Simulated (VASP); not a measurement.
# Pt3W (I4/mmm) in VASP: notebook

Pt3W is run at these levels: PBEsol; tasks: single point.

All numbers are computed with VASP 6.6.1; they aren't measurements. Logs are shortened: lines on timing, memory, paths and dates and some standing lists are left out, and cuts for length are marked.

## (1) The cell of the first run

The structure is tetragonal, space group I4/mmm (No. 139). Conventional cell: a = 3.870 Å, b = 3.870 Å, c = 7.983 Å, α = 90.00°, β = 90.00°, γ = 90.00°. Pt (site symmetry 4/mmm) has 4 W at 2.74 Å and 8 Pt at 2.78 Å within 3.6 Å. Pt (site symmetry -4m2) has 8 Pt at 2.74 to 2.78 Å and 4 W at 2.78 Å within 3.6 Å. W (site symmetry 4/mmm) has 12 Pt at 2.74 to 2.78 Å within 3.6 Å.

## (2) Single point, PBEsol (14.94 Å³/atom)

The input, INCAR:

```
SYSTEM = Pt3W
PREC = Accurate
ENCUT = 520
EDIFF = 1E-7
ISMEAR = -1
SIGMA = 0.05
LREAL = .False.
LASPH = .True.
NELM = 80
ALGO = Fast
ISIF = 2
LWAVE = .False.
LCHARG = .False.
GGA = PS
NBANDS = 30
```

The input, KPOINTS:

```
regular mesh
0
Gamma
  10 10 10
  0 0 0
```

The input, POSCAR:

```
Pt3W
1.0
   -1.9348300971      1.9348300971      3.9913714260
    1.9348300971     -1.9348300971      3.9913714260
    1.9348300971      1.9348300971     -3.9913714260
Pt W
3 1
Direct
    0.5000000000      0.5000000000      0.0000000000
    0.2500000000      0.7500000000      0.5000000000
    0.7500000000      0.2500000000      0.5000000000
    0.0000000000      0.0000000000      0.0000000000
```

Potentials or basis: VASP PAW PBE potentials, release 64 (Pt, W_sv).

Started as:

```
$ cat potpaw_PBE.64/Pt/POTCAR potpaw_PBE.64/W_sv/POTCAR > POTCAR
$ mpirun -np 1 vasp_std > vasp.out
```

OUTCAR:

```text
SYSTEM = Pt3W
   PREC = Accurate
   ENCUT = 520
   EDIFF = 1E-7
   ISMEAR = -1
   LREAL = .False.
   LASPH = .True.
   NELM = 80
   ISIF = 2
   GGA = PS

 ion  position               nearest neighbor table
   1  0.500  0.500  0.000-   4 2.74   4 2.74   4 2.74   4 2.74   3 2.78   2 2.78   3 2.78   3 2.78
                             2 2.78   2 2.78   3 2.78   2 2.78
   2  0.250  0.750  0.500-   3 2.74   3 2.74   3 2.74   3 2.74   4 2.78   1 2.78   4 2.78   1 2.78
                             4 2.78   4 2.78   1 2.78   1 2.78
   3  0.750  0.250  0.500-   2 2.74   2 2.74   2 2.74   2 2.74   4 2.78   1 2.78   4 2.78   4 2.78
                             1 2.78   1 2.78   4 2.78   1 2.78
   4  0.000  0.000  0.000-   1 2.74   1 2.74   1 2.74   1 2.74   3 2.78   2 2.78   3 2.78   2 2.78
                             3 2.78   3 2.78   2 2.78   2 2.78

  LATTYP: Found a body centered tetragonal cell.
 ALAT       =     3.8696601942
 C/A-ratio  =     2.0629053848

  Lattice vectors:

 A1 = (  -1.9348300971,   1.9348300971,   3.9913714260)
 A2 = (   1.9348300971,  -1.9348300971,   3.9913714260)
 A3 = (   1.9348300971,   1.9348300971,  -3.9913714260)

Analysis of symmetry for initial positions (statically):
=====================================================================
 Subroutine PRICEL returns:
 Original cell was already a primitive cell.

 Routine SETGRP: Setting up the symmetry group for a
 body centered tetragonal supercell.

 Subroutine GETGRP returns: Found 16 space group operations
 (whereof 16 operations were pure point group operations)
 out of a pool of 16 trial point group operations.

The static configuration has the point symmetry D_4h.

Analysis of symmetry for dynamics (positions and initial velocities):
=====================================================================
 Subroutine PRICEL returns:
 Original cell was already a primitive cell.

 Routine SETGRP: Setting up the symmetry group for a
 body centered tetragonal supercell.

 Subroutine GETGRP returns: Found 16 space group operations
 (whereof 16 operations were pure point group operations)
 out of a pool of 16 trial point group operations.

The dynamic configuration has the point symmetry D_4h.

 Subroutine INISYM returns: Found 16 space group operations
 (whereof 16 operations are pure point group operations),
 and found     1 'primitive' translations

----------------------------------------------------------------------------------------

                                     Primitive cell

  volume of cell :      59.7679

  direct lattice vectors                    reciprocal lattice vectors
    -1.934830097  1.934830097  3.991371426     0.000000000  0.258420623  0.125270226
     1.934830097 -1.934830097  3.991371426     0.258420623  0.000000000  0.125270226
     1.934830097  1.934830097 -3.991371426     0.258420623  0.258420623  0.000000000

  length of vectors
     4.839233500  4.839233500  4.839233500     0.287182604  0.287182604  0.365461951

  position of ions in fractional coordinates (direct lattice)
     0.500000000  0.500000000  0.000000000
     0.250000000  0.750000000  0.500000000
     0.750000000  0.250000000  0.500000000
     0.000000000  0.000000000  0.000000000

  ion indices of the primitive-cell ions
   primitive index   ion index
                 1           1
                 2           2
                 3           3
                 4           4

----------------------------------------------------------------------------------------

 KPOINTS: regular mesh

Automatic generation of k-mesh.
 Grid dimensions read from file:
 generate k-points for:   10   10   10

 Generating k-lattice:

  Cartesian coordinates                     Fractional coordinates (reciprocal lattice)
     0.000000000  0.025842062  0.012527023     0.100000000 -0.000000000  0.000000000
     0.025842062  0.000000000  0.012527023    -0.000000000  0.100000000  0.000000000
     0.025842062  0.025842062  0.000000000     0.000000000  0.000000000  0.100000000

  Length of vectors
[... 45 lines left out ...]
   NGX = 17   NGY = 17   NGZ = 17

 number of electron      43.9999998 magnetization

 Free energy of the ion-electron system (eV)
  ---------------------------------------------------
  ext. energy  EPLUGINS =         0.00000000
  ---------------------------------------------------
  free energy    TOTEN  =       -35.80351268 eV

  energy without entropy =      -35.78160504  energy(sigma->0) =      -35.79255886

 E-fermi :  11.9918     XC(G=0): -13.7989

 val. band max:       11.9902582975   @ k =  -0.2000   0.2000   0.2000
 cond. band min:      11.9941794748   @ k =  -0.4000   0.2000   0.1000
 fundamental gap:      0.0039211774
 Fermi energy:        11.9917627443

 k-point     1 :       0.0000    0.0000    0.0000
  band No.  band energies     occupation
      1     -62.9399      2.00000
      2     -27.1663      2.00000
      3     -27.0484      2.00000
      4     -27.0484      2.00000
      5       1.1815      2.00000
      6       4.3362      2.00000
[... 22 lines left out ...]
     29      20.2322      0.00000
     30      20.7227      0.00000

 k-point     2 :       0.1000    0.0000   -0.0000
  band No.  band energies     occupation
      1     -62.9399      2.00000
      2     -27.1665      2.00000
      3     -27.0511      2.00000
      4     -27.0489      2.00000
      5       1.3604      2.00000
      6       4.4613      2.00000
[... 22 lines left out ...]
     29      20.3368      0.00000
     30      20.8160      0.00000

 k-point     3 :       0.2000    0.0000   -0.0000
  band No.  band energies     occupation
      1     -62.9397      2.00000
      2     -27.1672      2.00000
      3     -27.0580      2.00000
      4     -27.0500      2.00000
      5       1.8787      2.00000
      6       4.8222      2.00000
[... 22 lines left out ...]
     29      20.7402      0.00000
     30      20.7668      0.00000

 k-point     4 :       0.3000    0.0000   -0.0000
  band No.  band energies     occupation
      1     -62.9394      2.00000
      2     -27.1680      2.00000
      3     -27.0666      2.00000
      4     -27.0515      2.00000
      5       2.6794      2.00000
      6       5.3649      2.00000
[... 616 lines left out ...]
     29      18.3462      0.00000
     30      18.3641      0.00000

 k-point    23 :       0.3000    0.3000   -0.0000
  band No.  band energies     occupation
      1     -62.9392      2.00000
      2     -27.1687      2.00000
      3     -27.0659      2.00000
      4     -27.0603      2.00000
      5       3.7947      2.00000
      6       5.1461      2.00000
[... 22 lines left out ...]
     29      19.2385      0.00000
     30      20.0892      0.00000

 k-point    24 :       0.4000    0.3000   -0.0000
  band No.  band energies     occupation
      1     -62.9391      2.00000
      2     -27.1682      2.00000
      3     -27.0677      2.00000
      4     -27.0618      2.00000
      5       4.1271      2.00000
      6       4.9040      2.00000
[... 22 lines left out ...]
     29      19.0421      0.00000
     30      20.0768      0.00000

 [... further k-points ...]
[... 5 lines left out ...]
  --------------------------------------------------------------------------------------
  -------------------------------------------------------------------------------------
  Total        0.3614268      0.3614268      0.3258265      0.0000000      0.0000000      0.0000000
  in kB        9.6886471      9.6886471      8.7343206      0.0000000      0.0000000      0.0000000
  external PRESSURE =       9.3705383 kB  Pullay stress =       0.0000000 kB

 VOLUME and BASIS-vectors are now :
 -----------------------------------------------------------------------------
  energy-cutoff  :      520.00
  volume of cell :       59.77
      direct lattice vectors                 reciprocal lattice vectors
    -1.934830097  1.934830097  3.991371426     0.000000000  0.258420623  0.125270226
     1.934830097 -1.934830097  3.991371426     0.258420623  0.000000000  0.125270226
     1.934830097  1.934830097 -3.991371426     0.258420623  0.258420623  0.000000000

 POSITION                                       TOTAL-FORCE (eV/Angst)
 -----------------------------------------------------------------------------------
      0.00000      0.00000      3.99137         0.000000     -0.000000     -0.000000
      1.93483     -0.00000      1.99569         0.000000      0.000000     -0.000000
     -0.00000      1.93483      1.99569        -0.000000      0.000000      0.000000
      0.00000      0.00000      0.00000         0.000000     -0.000000     -0.000000
 -----------------------------------------------------------------------------------
    total drift:                               -0.000000      0.000000      0.000000

  FREE ENERGIE OF THE ION-ELECTRON SYSTEM (eV)
  ---------------------------------------------------
  free  energy   TOTEN  =       -35.8035126847 eV

  energy  without entropy=      -35.7816050442  energy(sigma->0) =      -35.79255886
```

Run time: 3.7 min. Hardware: 1 thread of Intel Xeon 6975P-C, shared host; peak memory 0.32 GiB.

What came out:

```yaml
Free_energy: -35.8035 eV
Pressure: 0.9 GPa
Band_gap_on_the_k_mesh: zero (bands 22 and 23 overlap by 2.15 eV)
```

Stress tensor (GPa, compression positive):
```
0.97 0.00 0.00
0.00 0.97 0.00
0.00 0.00 0.87
```

Caveat: the PAW data sets were made with another functional, which shifts forces and pressure a little; spin-orbit coupling is left out, which moves the levels of the heavy elements.

## (3) Single point, PBEsol

This run uses another cell than the first one, of 15.25 Å³/atom.

The input, INCAR:

```
PREC = Accurate
ENCUT = 520
EDIFF = 1E-6
ISMEAR = -1
SIGMA = 0.05
LREAL = False
LASPH = True
NELM = 80
ALGO = Fast
ISIF = 2
LWAVE = False
LCHARG = False
GGA = PS
NBANDS = 30
```

The input, KPOINTS:

```
Automatic mesh
0
Gamma
  10 10 10
```

The input, POSCAR:

```
Pt3W
1.0
   -1.9479036700      1.9479036700      4.0183409700
    1.9479036700     -1.9479036700      4.0183409700
    1.9479036700      1.9479036700     -4.0183409700
Pt W
3 1
Direct
    0.5000000000      0.5000000000      0.0000000000
    0.2500000000      0.7500000000      0.5000000000
    0.7500000000      0.2500000000      0.5000000000
    0.0000000000      0.0000000000      0.0000000000
```

Potentials or basis: VASP PAW PBE potentials, release 64 (Pt, W_sv).

Started as:

```
$ cat potpaw_PBE.64/Pt/POTCAR potpaw_PBE.64/W_sv/POTCAR > POTCAR
$ mpirun -np 1 vasp_std > vasp.out
```

Wall time 3.3 min (1 thread of Intel Xeon 6975P-C, shared host); peak memory 0.32 GiB.

It converged, with:

| Property | Result |
| --- | --- |
| Free energy | -35.7874 eV |
| Pressure | -5.3 GPa |
| Band gap on the k mesh | zero (bands 22 and 23 overlap by 2.08 eV) |

Levels at points of the mesh, in eV from the Fermi level:
```tsv
k point	band 18	band 19	band 20	band 21	band 22	band 23	band 24	band 25	band 26	band 27
(0.00, 0.00, 0.00)	-2.30	-1.51	-0.24	0.10	1.12	1.24	1.44	1.44	3.05	6.58
(0.50, 0.00, 0.00)	-2.60	-2.47	-1.68	-0.99	-0.72	-0.48	0.17	1.35	1.74	3.40
(0.50, 0.50, 0.00)	-2.23	-1.84	-1.01	-0.91	-0.67	0.66	1.19	1.26	1.55	1.58
(0.50, 0.50, 0.50)	-1.50	-1.30	-0.70	0.10	1.51	1.62	1.70	1.70	1.84	1.84
```

Caveat: the cell stands under tension; the PAW data sets were made with another functional, which shifts forces and pressure a little; spin-orbit coupling is left out, which moves the levels of the heavy elements.

## (4) Single point, PBEsol (15.55 Å³/atom)

This run uses another cell than the first one, of 15.55 Å³/atom.

The input, INCAR:

```
PREC = Accurate ; ENCUT = 520
EDIFF = 1E-7 ; ISMEAR = -1
SIGMA = 0.05 ; LREAL = False
LASPH = True ; NELM = 60
ALGO = Fast ; ISIF = 2
LWAVE = False ; LCHARG = False
GGA = PS ; NBANDS = 30
```

KPOINTS is that of step 3.

The input, POSCAR:

```
Pt3W
1.0
   -1.9608040703      1.9608040703      4.0449532752
    1.9608040703     -1.9608040703      4.0449532752
    1.9608040703      1.9608040703     -4.0449532752
Pt W
3 1
Direct
    0.5000000000      0.5000000000      0.0000000000
    0.2500000000      0.7500000000      0.5000000000
    0.7500000000      0.2500000000      0.5000000000
    0.0000000000      0.0000000000      0.0000000000
```

Started as:

```
$ cat potpaw_PBE.64/Pt/POTCAR potpaw_PBE.64/W_sv/POTCAR > POTCAR
$ mpirun -np 1 vasp_std > vasp.out
```

It took 3.8 min on 1 thread of Intel Xeon 6975P-C, shared host; peak memory 0.33 GiB.

The run converged. Its results:

```yaml
Free_energy: -35.7267 eV
Pressure: -10.8 GPa
Band_gap_on_the_k_mesh: zero (bands 22 and 23 overlap by 2.01 eV)
```

Levels at points of the mesh, in eV from the Fermi level:
```tsv
k point	band 19	band 20	band 21	band 22	band 23	band 24	band 25	band 26
(0.00, 0.00, 0.00)	-1.48	-0.23	0.08	1.13	1.19	1.39	1.39	2.96
(0.50, 0.00, 0.00)	-2.40	-1.63	-0.97	-0.70	-0.48	0.18	1.31	1.69
(0.50, 0.50, 0.00)	-1.79	-0.99	-0.84	-0.63	0.63	1.14	1.22	1.49
(0.50, 0.50, 0.50)	-1.28	-0.70	0.08	1.46	1.56	1.71	1.71	1.78
```

Caveat: the cell stands under tension; the PAW data sets were made with another functional, which shifts forces and pressure a little; spin-orbit coupling is left out, which moves the levels of the heavy elements.

## (5) Single point, PBEsol (15.86 Å³/atom)

This run uses another cell than the first one, of 15.86 Å³/atom.

The input, INCAR:

```
PREC     = Accurate       # precision mode
ENCUT    = 520            # plane-wave cutoff, eV
EDIFF    = 1E-6           # SCF threshold, eV
ISMEAR   = -1             # smearing method
SIGMA    = 0.05           # smearing width, eV
LREAL    = F              # projectors in reciprocal space
LASPH    = T              # aspherical terms in the spheres
NELM     = 100            # most SCF steps
ALGO     = Fast           # electronic algorithm
ISIF     = 2              # what is computed and relaxed
LWAVE    = F              # write WAVECAR
LCHARG   = T              # write CHGCAR
GGA      = PS             # functional
LELF     = T              # ELF
LVHAR    = T            
NBANDS   = 30             # bands
```

KPOINTS is that of step 4.

The input, POSCAR:

```
Pt3W
1.0
   -1.9735369210      1.9735369210      4.0712199415
    1.9735369210     -1.9735369210      4.0712199415
    1.9735369210      1.9735369210     -4.0712199415
Pt W
3 1
Direct
    0.5000000000      0.5000000000      0.0000000000
    0.2500000000      0.7500000000      0.5000000000
    0.7500000000      0.2500000000      0.5000000000
    0.0000000000      0.0000000000      0.0000000000
```

Started as:

```
$ cat potpaw_PBE.64/Pt/POTCAR potpaw_PBE.64/W_sv/POTCAR > POTCAR
$ mpirun -np 1 vasp_std > vasp.out
```

Run time: 5.5 min. Hardware: 1 thread of Intel Xeon 6975P-C, shared host; peak memory 0.36 GiB.

The run converged. Its results:

| Property | Result |
| --- | --- |
| Free energy | -35.6266 eV |
| Pressure | -15.6 GPa |
| Band gap on the k mesh | zero (bands 22 and 23 overlap by 1.95 eV) |

Levels at points of the mesh, in eV from the Fermi level:
```
           k point  band 20  band 21  band 22  band 23  band 24  band 25
(0.00, 0.00, 0.00)    -0.22     0.06     1.14     1.15     1.34     1.34
(0.50, 0.00, 0.00)    -1.58    -0.95    -0.67    -0.48     0.18     1.28
(0.50, 0.50, 0.00)    -0.97    -0.78    -0.60     0.61     1.10     1.19
(0.50, 0.50, 0.50)    -0.69     0.06     1.41     1.51     1.71     1.71
```

Caveat: the cell stands under tension; the PAW data sets were made with another functional, which shifts forces and pressure a little; spin-orbit coupling is left out, which moves the levels of the heavy elements.

## (6) Single point, PBEsol (16.16 Å³/atom)

This run uses another cell than the first one, of 16.16 Å³/atom.

The input, INCAR:

```
ALGO     = Fast           # electronic algorithm
EDIFF    = 1E-6           # SCF threshold, eV
ENCUT    = 520            # plane-wave cutoff, eV
GGA      = PS             # functional
ISIF     = 2              # what is computed and relaxed
ISMEAR   = -1             # smearing method
LASPH    = T              # aspherical terms in the spheres
LCHARG   = T              # write CHGCAR
LELF     = T              # ELF
LREAL    = F              # projectors in reciprocal space
LVHAR    = T            
LWAVE    = F              # write WAVECAR
NBANDS   = 30             # bands
NELM     = 80             # most SCF steps
PREC     = Accurate       # precision mode
SIGMA    = 0.05           # smearing width, eV
```

The input, KPOINTS:

```
k-points
0
Gamma
  10 10 10
```

The input, POSCAR:

```
Pt3W
1.0
   -1.9861075588      1.9861075588      4.0971519779
    1.9861075588     -1.9861075588      4.0971519779
    1.9861075588      1.9861075588     -4.0971519779
Pt W
3 1
Direct
    0.5000000000      0.5000000000      0.0000000000
    0.2500000000      0.7500000000      0.5000000000
    0.7500000000      0.2500000000      0.5000000000
    0.0000000000      0.0000000000      0.0000000000
```

Potentials or basis: VASP PAW PBE potentials, release 64 (Pt, W_sv).

Started as:

```
$ cat potpaw_PBE.64/Pt/POTCAR potpaw_PBE.64/W_sv/POTCAR > POTCAR
$ mpirun -np 1 vasp_std > vasp.out
```

Run time: 5.7 min. Hardware: 1 thread of Intel Xeon 6975P-C, shared host; peak memory 0.36 GiB.

The run converged. Its results:

```
Free energy            : -35.4917 eV
Pressure               : -19.9 GPa
Band gap on the k mesh : zero (bands 22 and 23 overlap by 1.88 eV)
```

Levels at points of the mesh, in eV from the Fermi level:
```csv
k point,band 19,band 20,band 21,band 22,band 23,band 24,band 25,band 26
"(0.00, 0.00, 0.00)",-1.42,-0.21,0.04,1.11,1.16,1.29,1.29,2.77
"(0.50, 0.00, 0.00)",-2.28,-1.53,-0.94,-0.65,-0.48,0.18,1.24,1.59
"(0.50, 0.50, 0.00)",-1.70,-0.95,-0.72,-0.56,0.58,1.07,1.15,1.39
"(0.50, 0.50, 0.50)",-1.23,-0.69,0.04,1.37,1.46,1.67,1.67,1.72
```

Caveat: the cell stands under tension; the PAW data sets were made with another functional, which shifts forces and pressure a little; spin-orbit coupling is left out, which moves the levels of the heavy elements.

## (7) Overview

| cell | further INCAR settings | gap on the mesh (eV) | pressure (GPa) |
| --- | --- | --- | --- |
| a = 4.839 Å, angles 132.9, 132.9, 68.9°, 4 atoms | ALGO = Fast; EDIFF = 1e-07; NBANDS = 30 | none | 0.9 |
| a = 4.872 Å, angles 132.9, 132.9, 68.9°, 4 atoms | ALGO = Fast; EDIFF = 1e-06; NBANDS = 30 | none | -5.3 |
| a = 4.904 Å, angles 132.9, 132.9, 68.9°, 4 atoms | ALGO = Fast; EDIFF = 1e-07; NBANDS = 30 | none | -10.8 |
| a = 4.936 Å, angles 132.9, 132.9, 68.9°, 4 atoms | ALGO = Fast; EDIFF = 1e-06; NBANDS = 30 | none | -15.6 |
| a = 4.967 Å, angles 132.9, 132.9, 68.9°, 4 atoms | ALGO = Fast; EDIFF = 1e-06; NBANDS = 30 | none | -19.9 |

Alike in all rows: task single point; level PBEsol; potentials or basis VASP PAW PBE potentials, release 64 (Pt, W_sv); no spin polarisation; k mesh 10 × 10 × 10; cutoff (eV) 520; smearing fermi-dirac 0.05 eV.

Caveats: the PAW data sets were made with another functional, which shifts forces and pressure a little; spin-orbit coupling is left out, which moves the levels of the heavy elements; the cell stands under tension (at least some runs).

Total energies depend on the potentials used, so only differences within one code and one set of settings carry meaning.
